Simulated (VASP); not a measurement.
# B5W2: pressure against volume scale, fitted and tested on a withheld row

System: B5W2, 5 B and 2 W in the cell, space group R-3m. From the study “B5W2 with optB86b-vdW: from relaxation to properties”.

Method: optB86b-vdW; plane waves and PAW (B, W) (VASP 6.6.1). Settings shared by all rows: PAW datasets (B, W), PAW release PBE 64, 10×10×10 k-mesh, ENCUT 420 eV, ISMEAR 0, SIGMA 0.05 eV. Spin-orbit coupling is left out, and with elements this heavy it would split and shift bands near the Fermi level. With an odd electron count and no spin the cell is a metal by construction. No search among competing phases was made, and a listed structure need not be the one stable at ambient conditions. All values are for a static lattice at zero temperature.

Computed values, one withheld:

```csv
volume scale,pressure (GPa)
0.94,22.68
0.96,?
0.98,6.84
1,0.06
1.02,-6.06
1.04,-11.58
1.06,-16.56
```

Q: Fit the rows given and predict the pressure at volume scale = 0.96.

**Law.** The bulk modulus is B = −dP/d ln V, and it changes with volume, so the pressure is fitted as a parabola in u = ln(V/1). In symbols, P = c0 + c1 u + c2 u², with pressure in GPa.

**Fit.** Least squares on 6 rows gives c0 = 0.063185, c1 = -323.851 and c2 = 669.814.

```csv
volume scale,u,computed,fit,computed − fit
0.94,-0.061875,22.68,22.666,0.014
0.98,-0.020203,6.84,6.879,-0.039
1,0,0.06,0.063,-0.003
1.02,0.019803,-6.06,-6.087,0.027
1.04,0.039221,-11.58,-11.608,0.028
1.06,0.058269,-16.56,-16.533,-0.027
```

At V = 1, where u = 0, the slope gives B = −dP/d ln V = 324 GPa. The fit crosses zero pressure at u = 1.9e-4, V = 1.

Shape and fractional positions are held, so this modulus can lie above that of a cell free to relax.

**Prediction.** At volume scale = 0.96, u = -0.040822, so the law predicts 14.400 GPa. The computed value is 14.35 GPa, 0.050 below the prediction (0.3 % of it). The row lies between fitted rows, so this is an interpolation. The miss is 1.9 times the rms residual of the fit, 0.026.

Measured cost of this study's runs, whether or not they are used above (VASP, SCF, optB86b-vdW, B5W2, 7 atoms, k-mesh 10×10×10, cutoff 420 eV): 7 runs, 28 to 45 s each, on 4 MPI ranks of Intel Xeon 6975P-C (Granite Rapids), shared host.

[Lines on the potential files, build, host, timing and source positions are cut from VASP's logs without a mark.]

[Logs are printed without paths, hosts, clocks, repeated set-up lines and the standing remarks that a program may print on its own settings, such as how far it seeks lower states.]

[Hosts, paths, dates, database ids (printed as entryN), source tags and the programs' standing remarks are cut or masked in the printed files.]

[A measured line is paired with the nearest computed mode of its activity, which favours agreement.]

[In band tables of VASP the shares of atoms and orbitals are scaled to a sum of 1 inside the atoms' spheres.]
